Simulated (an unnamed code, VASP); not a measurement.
# Ni3Sn4: VASP beside the unnamed code

Wanted: the spread between two codes on one cell, functional and k mesh. The cell is taken from a series of runs on this material, whose earlier steps may have relaxed, scaled, displaced or heated it; both programs get it as it stands.

Program: the unnamed code. Level of theory: plane waves, with VASP 6.6.1 beside it; PBE with D3(BJ). Results are calculated unless marked as measured.

## (1) Set-up

It takes space group C2/m (No. 12, monoclinic). The conventional cell has a = 12.214 Å, b = 4.060 Å, c = 5.219 Å, α = 90.00°, β = 105.00°, γ = 90.00°. Nearest to Ni lie 6 Sn at 2.54 to 2.61 Å and 2 Ni at 2.75 Å. Nearest to Ni lie 3 Ni at 2.65 to 2.75 Å and 7 Sn at 2.65 to 2.77 Å. Sn has 5 Ni at 2.54 to 2.68 Å nearest. Sn has 5 Ni at 2.61 to 2.77 Å nearest. Farther neighbours are not listed.

## (2) the unnamed code: relaxation of cell and atoms, PBE with D3(BJ)

The unnamed code runs on its default PAW (the set named soft_2) files.

The relaxed volume is the usual yardstick between codes: in a stiff, nearly cubic crystal its relative difference is about their pressure difference at one cell divided by the bulk modulus.

The input, input.yaml:

```yaml
crystal:
  lattice:
    - [6.107, -2.03, 0.0]
    - [6.107, 2.03, 0.0]
    - [-1.3507765964, 0.0, 5.0411668874]
  atoms:
    - { symbol: Ni, position: [0.0, 0.0, 0.0] }
    - { symbol: Ni, position: [0.2147, 0.2147, 0.3369] }
    - { symbol: Ni, position: [0.7853, 0.7853, 0.6631] }
    - { symbol: Sn, position: [0.1718, 0.1718, 0.8123] }
    - { symbol: Sn, position: [0.8282, 0.8282, 0.1877] }
    - { symbol: Sn, position: [0.4286, 0.4286, 0.6864] }
    - { symbol: Sn, position: [0.5714, 0.5714, 0.3136] }
kpoints:
  mp_grid: { grid: [8, 8, 6] }
hamiltonian:
  xc: pbe
  dispersion: d3bj
scf:
  occupations: { method: gaussian, width: 0.1 }
output:
  forces: true
  stress: true
  eigenvalues: true
relax:
  adjacent_minimum: "off"
  f_tol: 0.005
  max_steps: 60
  cell: { stress_tol: 0.03 }
```

Started as:

```
$ dft run input.yaml --threads 8 --pin off --max-ram 16384MiB --backend cpu --events-out ev --progress --plain --runs-dir out
```

Numbers of over 12 decimals in the logs are rounded to 6 here.

The log of the run:

```text
Engine: dft, aarch64-unknown-linux-gnu
Pseudopotentials: kind: paw
Pseudopotential: Ni, paw, valence charge 18, recommended cutoff 420 eV (normal), Ni.paw
Pseudopotential: Sn, paw, valence charge 14, recommended cutoff 420 eV (normal), Sn.paw
Functional definition: PBE
  parameter kappa = 0.804
  parameter beta = 0.066725
  exchange = pbe_x(kappa = kappa, mu = beta*pi^2/3)
  correlation = pbe_c(beta = beta)
Crystal: 7 atoms, lattice volume = 124.993 Å³
Basis set: ecut = 420 eV, 2445 PW (Γ), exchange–correlation on 90×90×72 points (8 copies of the dense FFT grid, shifted against one another)
Bands: 66, of which v1, the nominal top of the filled ones, is band 55 counted from 1 (54 counted from 0)
Symmetry: 4 space group operations
Space group: C2/m (ITA 12), of the structure as read, at distance tolerance 5.0e-5 Å
k-points: 114 of 384
Non-local potential: Ni, projectors of the file, l = 0: 3, l = 1: 2, l = 2: 3, l = 3: 1
Non-local potential: Sn, projectors of the file, l = 0: 2, l = 1: 2, l = 2: 2, l = 3: 2
PAW form: soft (Blöchl's): semilocal exchange-correlation on the pseudo side does not see the compensation charge
PAW one-centre angular grid: Ni, 590 points (default); XC on 64 Gauss nodes
PAW one-centre angular grid: Sn, 590 points (default); XC on 64 Gauss nodes
Initial density: superposition of atomic densities (neutral atoms: chi_scale 0, normalization atom), corrected by the library's trained network
Initial wavefunctions: pseudopotential atomic-orbital guess
Functional: x = pbe(κ = 0.804, μ = 0.219515), c = pbe(β = 0.066725)
SCF iter   1: F=—  HF=-41620.658174 eV  |F-HF|=—  |Δ(HF+E_count)|=         —  Δρ=6.60e-3  dr2=4.78e-2  ethr=1.77e-3  ⟨swp⟩=6.1  Hψ=29714  notcnv=0  defer=118
preconditioner: auto → Kerker (q_TF=auto, 2.671 Å⁻¹)  [metal: Δε(μ)=0.020 eV  Ē_g=15.470 eV  σ=0.100 eV  W_gap=0.11  n_scr=36 (ndim 8)  ℏωp=30.8 eV  f_vac=0.001  D(μ)=2.53/eV (n_scr^D=12)]
SCF iter   2: F=—  HF=-41620.655143 eV  |F-HF|=—  |Δ(HF+E_count)|=   3.03e-3  Δρ=2.37e-3  dr2=9.45e-3  ethr=4.34e-5  ⟨swp⟩=1.3  Hψ=8843  notcnv=0  defer=144
SCF iter   3: F=—  HF=-41620.654360 eV  |F-HF|=—  |Δ(HF+E_count)|=   7.83e-4  Δρ=8.47e-4  dr2=1.76e-3  ethr=8.59e-6  ⟨swp⟩=1.0  Hψ=7084  notcnv=0  defer=144
SCF iter   4: F=—  HF=-41620.654197 eV  |F-HF|=—  |Δ(HF+E_count)|=   1.62e-4  Δρ=2.29e-4  dr2=8.90e-5  ethr=1.60e-6  ⟨swp⟩=1.8  Hψ=8630  notcnv=0  defer=144
SCF iter   5: F=—  HF=-41620.654221 eV  |F-HF|=—  |Δ(HF+E_count)|=   2.37e-5  Δρ=4.56e-5  dr2=3.82e-6  ethr=8.09e-8  ⟨swp⟩=2.0  Hψ=12243  notcnv=0  defer=144
SCF iter   6: F=—  HF=-41620.654221 eV  |F-HF|=—  |Δ(HF+E_count)|=   2.78e-8  Δρ=2.77e-5  dr2=1.47e-6  ethr=3.48e-9  ⟨swp⟩=2.0  Hψ=10721  notcnv=0  defer=144
SCF iter   7: F=—  HF=-41620.654221 eV  |F-HF|=—  |Δ(HF+E_count)|=   1.17e-7  Δρ=1.55e-5  dr2=2.20e-7  ethr=1.34e-9  ⟨swp⟩=2.0  Hψ=9304  notcnv=0  defer=144
SCF iter   8: F=-41620.654221 eV  HF=-41620.654221 eV  |F-HF|=1.23e-8  |Δ(HF+E_count)|=   1.59e-8  Δρ=4.03e-6  dr2=2.43e-8  ethr=9.09e-11  ⟨swp⟩=9.5  Hψ=35131  notcnv=0
SCF 1 converged in 8 iterations: F = -41620.654221 eV  dr2 = 2.43e-8
  greatest PAW one-centre occupation: 1.001 electrons in one spin orbital (limit 2), on the Ni atom at site 2 (counted from 0), in its partial waves of l = 1
relax step   1: F+E_penalty+E_count = -41620.65422083 eV  Δ(F+E_penalty+E_count) = +0.000e0 eV  max|allowed force component| = 5.027e-2 eV/Å  Δτ_max = 0.0000 Å  P = -1.021 GPa  Ω = 124.993 Å³  (8 SCF iters, dr2 threshold 1.00e-7 eV, accepted)
[...]
relax step   5: F+E_penalty+E_count = -41620.66029187 eV  Δ(F+E_penalty+E_count) = -1.345e-4 eV  max|allowed force component| = 2.860e-3 eV/Å  Δτ_max = 0.0058 Å  P = +0.003 GPa  Ω = 123.762 Å³  energy of the carried Pulay correction = +6.093e-4 eV  (6 SCF iters, dr2 threshold 2.79e-8 eV, accepted)
[...]
relax step   6: F+E_penalty+E_count = -41620.65967125 eV  Δ(F+E_penalty+E_count) = +6.206e-4 eV  max|allowed force component| = 2.813e-3 eV/Å  Δτ_max = 0.0000 Å  P = +0.007 GPa  Ω = 123.762 Å³  stress off target by 2.64e-2 GPa  SCF on the basis re-selected at this cell (its energy is not comparable with the rows above)  (7 SCF iters)
basis re-selected at this cell: Δ(F+E_penalty+E_count) = +6.206e-4 eV, ΔP = +0.003 GPa vs the last step (what re-selecting the basis moved, of the pressure what is left beyond the Pulay correction that the steps carried, after the strain that the cell walked since its last selection, with what the two solves' SCF thresholds leave and, on support functions, any second-order correction that the steps lacked; it is no m [...]
SCF converged after 7 iterations
Free energy (F): -41620.659671 eV
Harris-Foulkes:  -41620.659671 eV  (|F-HF|=1.46e-11)
Internal energy: -41620.646942 eV  (E = F + TS)
E sigma→0 (E₀):  -41620.653306 eV
Entropy (-TS):   -0.012730 eV (-1.819 meV/atom)
Fermi energy:    14.633608 eV
--- Per-component energies (eV) ---
  E_band       = -1156.635842
  E_kinetic    = 1609.950981
  E_local      = -16148.826279  (includes V_loc(G=0)·N_el)
  E_nonlocal   = 1792.826304
  E_hartree    = 7671.086760
  E_xc         = -1785.815106
  E_vxc        = -714.978711  (∫ρ·V_xc dr)
  E_paw        = -21457.857514  (= ΣΔE_a)
  E_vpaw       = -3037.783364  (= ΣTr[D̂ρ^β])
  E_aug_tail   = 0.001575  (compensation charges beyond the density's cutoff)
  E_ewald      = -13298.846189
  E_disp       = -3.167472  (pairwise vdW)
  E_smearing   = -0.012730  (= −TS)
  E_closure    = 0.000000  (closes the sum)
  Σ components = -41620.659671   (vs F -41620.659671, Δ=0.00e0)
--- Forces (eV/Å), atoms counted from 1 ---
  atom   1  Ni    -0.00000000     0.00000000    -0.00000000
  atom   2  Ni    -0.00011656     0.00000000    -0.00258825
  atom   3  Ni     0.00011656    -0.00000000     0.00258825
  atom   4  Sn     0.00281257    -0.00000000     0.00031515
  atom   5  Sn    -0.00281257     0.00000000    -0.00031515
  atom   6  Sn    -0.00002310     0.00000000    -0.00095286
  atom   7  Sn     0.00002310    -0.00000000     0.00095286
  max |Σ_I F_I| component: 6.78e-21 eV/Å
--- Stress (GPa, compression-positive) ---
        0.011277       0.000000      -0.017191
        0.000000       0.001847      -0.000000
       -0.017191      -0.000000       0.006853
  P = ⅓ Tr σ = 0.0067 GPa (0.067 kbar)
--- Band table (eV; the first three rows and the last of 114) ---
  k-point 0: bands = [... 51 lower, 13.3711, 13.8383, 14.3121, 14.4256, 15.1597, 15.4767, 16.5107, 18.8428, ... 7 higher]
  k-point 1: bands = [... 51 lower, 13.6833, 13.8115, 14.4421, 14.9219, 15.0231, 15.4461, 16.7904, 18.0008, ... 7 higher]
  k-point 2: bands = [... 51 lower, 13.6797, 14.5410, 14.6440, 14.8706, 16.1652, 16.4111, 16.8839, 17.2925, ... 7 higher]
  k-point 113: bands = [... 51 lower, 13.6820, 15.2088, 15.3860, 15.4699, 15.5182, 16.0229, 16.7272, 17.5189, ... 7 higher]
--- Relaxed structure (5 steps of the walk, 5 accepted, 1 SCFs on fresh bases) ---
  F+E_penalty+E_count = -41620.65967125 eV   max|allowed force component| = 2.813e-3 eV/Å   (the final SCF, on the basis selected at the relaxed cell)
  cell:  # Å, volume = 123.7620 Å³
    - [6.085301, -2.022725, -0.010145]
    - [6.085301, 2.022725, -0.010145]
    - [-1.354351, 0.0, 5.029598]
  atoms:
    - { symbol: Ni, position: [0, 0, 0] }
    - { symbol: Ni, position: [0.215996, 0.215996, 0.335796] }
    - { symbol: Ni, position: [0.784004, 0.784004, 0.664204] }
    - { symbol: Sn, position: [0.171209, 0.171209, 0.811133] }
    - { symbol: Sn, position: [0.828791, 0.828791, 0.188867] }
    - { symbol: Sn, position: [0.428323, 0.428323, 0.686939] }
    - { symbol: Sn, position: [0.571677, 0.571677, 0.313061] }
```

Wall time 37 s (8 threads of Arm Neoverse V2, shared host); peak memory 1.2 GiB.

## (3) VASP: relaxation of cell and atoms, PBE with D3(BJ)

The same cell, functional, mesh and smearing now go to VASP, with its own data sets.

Lines of VASP's logs that name or quote its potential files are left out.

The input, INCAR:

```
SYSTEM = Ni3Sn4
PREC = Accurate
ENCUT = 600
EDIFF = 1E-07
NELM = 120
ISMEAR = 0
SIGMA = 0.1
LREAL = .FALSE.
ALGO = Normal
GGA = PE
IVDW = 12
NBANDS = 53
LASPH = .TRUE.
LORBIT = 11
LWAVE = .FALSE.
LCHARG = .FALSE.
ISIF = 3
IBRION = 2
NSW = 80
EDIFFG = -0.005
GGA_COMPAT = .FALSE.
NELMIN = 4
KPAR = 2
```

The input, POSCAR:

```
Ni3Sn4
1.0
    6.1070000000     -2.0300000000      0.0000000000
    6.1070000000      2.0300000000      0.0000000000
   -1.3507770000      0.0000000000      5.0411670000
Ni Sn
3 4
Direct
    0.0000000000      0.0000000000      0.0000000000
    0.2146999941      0.2146999941      0.3368999678
    0.7853000059      0.7853000059      0.6631000322
    0.1717999975      0.1717999975      0.8123000091
    0.8282000025      0.8282000025      0.1876999909
    0.4285999939      0.4285999939      0.6863999943
    0.5714000061      0.5714000061      0.3136000057
```

The input, KPOINTS:

```
Automatic mesh
0
Gamma
8 8 6
0 0 0
```

Potentials, in the order of the species: Ni and Sn_d (PBE family, release 64).

Started as:

```
$ mpirun -np 2 vasp_std
```

The log of the run:

```text
[banner, memory and clock lines left out]
running    2 mpi-ranks, on    1 nodes
 distrk:  each k-point on    1 cores,    2 groups
 distr:  one band on    1 cores,    1 groups

 POSCAR found type information on POSCAR NiSn
 POSCAR found :  2 types and       7 ions
 LDA part: xc-table for (Slater+PW92), standard interpolation
 POSCAR, INCAR and KPOINTS ok, starting setup
 FFT: planning ... GRIDC
 FFT: planning ... GRID_SOFT
 FFT: planning ... GRID
 WAVECAR not read
 entering main loop
       N       E                     dE             d eps       ncg     rms          rms(c)
DAV:   1     0.959423687378E+03    0.95942E+03   -0.43022E+04 12199   0.291E+03
DAV:   2     0.131380334876E+03   -0.82804E+03   -0.80745E+03 12084   0.722E+02
DAV:   3    -0.255898759435E+02   -0.15697E+03   -0.15264E+03 12267   0.257E+02
DAV:   4    -0.355205643977E+02   -0.99307E+01   -0.97841E+01 13827   0.692E+01
DAV:   5    -0.358030233434E+02   -0.28246E+00   -0.28211E+00 15520   0.113E+01    0.163E+01
DAV:   6    -0.409542126222E+02   -0.51512E+01   -0.49029E+01 14420   0.698E+01    0.242E+01
DAV:   7    -0.334380806739E+02    0.75161E+01   -0.17656E+01 13585   0.500E+01    0.377E+00
DAV:   8    -0.334736063823E+02   -0.35526E-01   -0.28189E+00 15673   0.120E+01    0.391E+00
DAV:   9    -0.334487822955E+02    0.24824E-01   -0.92459E-01 14392   0.132E+01    0.334E+00
DAV:  10    -0.333554112293E+02    0.93371E-01   -0.35753E-01 13245   0.986E+00    0.446E-01
DAV:  11    -0.333574916057E+02   -0.20804E-02   -0.44142E-02 13134   0.144E+00    0.286E-01
DAV:  12    -0.333572922855E+02    0.19932E-03   -0.68143E-03 15543   0.104E+00    0.243E-01
DAV:  13    -0.333568177577E+02    0.47453E-03   -0.22096E-03 14400   0.737E-01    0.648E-02
DAV:  14    -0.333568393642E+02   -0.21606E-04   -0.29861E-04 14497   0.191E-01    0.421E-02
DAV:  15    -0.333568290709E+02    0.10293E-04   -0.54514E-05 16384   0.914E-02    0.945E-03
DAV:  16    -0.333568311701E+02   -0.20992E-05   -0.95130E-06 15156   0.214E-02    0.727E-03
DAV:  17    -0.333568301772E+02    0.99292E-06   -0.20721E-06 11311   0.156E-02    0.174E-03
DAV:  18    -0.333568298473E+02    0.32984E-06   -0.16049E-07  7602   0.477E-03    0.107E-03
DAV:  19    -0.333568299078E+02   -0.60430E-07   -0.70402E-08  6872   0.235E-03
   1 F= -.36492990E+02 E0= -.36486635E+02  d E =-.364930E+02
[... from here on, the cycles between the ionic steps are left out ...]
   2 F= -.36495396E+02 E0= -.36489045E+02  d E =-.240637E-02
   4 F= -.36497166E+02 E0= -.36490813E+02  d E =-.417570E-02
   5 F= -.36497647E+02 E0= -.36491288E+02  d E =-.481612E-03
   6 F= -.36498147E+02 E0= -.36491759E+02  d E =-.981237E-03
   7 F= -.36498478E+02 E0= -.36492140E+02  d E =-.330814E-03
   8 F= -.36498519E+02 E0= -.36492210E+02  d E =-.372139E-03
   9 F= -.36498520E+02 E0= -.36492206E+02  d E =-.373143E-03
  10 F= -.36498579E+02 E0= -.36492260E+02  d E =-.590793E-04
  11 F= -.36498604E+02 E0= -.36492280E+02  d E =-.834925E-04
 curvature:  -1.41 expect dE=-0.108E-04 dE for cont linesearch -0.917E-08
 trial: gam= 0.13257 g(F)=  0.571E-05 g(S)=  0.193E-05 ort =-0.747E-06 (trialstep = 0.143E+01)
 search vector abs. value=  0.895E-05
 bond charge predicted
       N       E                     dE             d eps       ncg     rms          rms(c)
DAV:   1    -0.333319112288E+02    0.32693E-03   -0.41380E-03 13373   0.323E-01    0.386E-02
DAV:   2    -0.333319469323E+02   -0.35704E-04   -0.38203E-04 16121   0.206E-01    0.543E-02
DAV:   3    -0.333319096414E+02    0.37291E-04   -0.13495E-04 13462   0.135E-01    0.141E-02
DAV:   4    -0.333319103109E+02   -0.66947E-06   -0.19690E-05 14814   0.729E-02    0.178E-02
DAV:   5    -0.333319076106E+02    0.27003E-05   -0.91579E-06 13997   0.564E-02    0.466E-03
DAV:   6    -0.333319079477E+02   -0.33710E-06   -0.12658E-06 12298   0.113E-02    0.157E-03
DAV:   7    -0.333319081852E+02   -0.23751E-06   -0.27910E-07  8485   0.489E-03    0.439E-04
DAV:   8    -0.333319081779E+02    0.72450E-08   -0.65387E-08  6307   0.301E-03
  12 F= -.36498611E+02 E0= -.36492292E+02  d E =-.691280E-05
 trial-energy change:   -0.000007  1 .order   -0.000006   -0.000011   -0.000002
 step:   1.6316(harm=  1.7237)  dis= 0.00050  next Energy=   -36.498611 (dE=-0.704E-05)
 reached required accuracy - stopping structural energy minimisation
```

(Continued in part 2 of 2.)

[Lines on the potential files, build, host, timing and source positions are cut from VASP's logs without a mark.]

[Logs are printed without paths, hosts, clocks, repeated set-up lines and the standing remarks that a program may print on its own settings, such as how far it seeks lower states.]

[Hosts, paths, dates, database ids (printed as entryN), source tags and the programs' standing remarks are cut or masked in the printed files.]

[VASP runs that did not converge can be left out without a line of their own.]
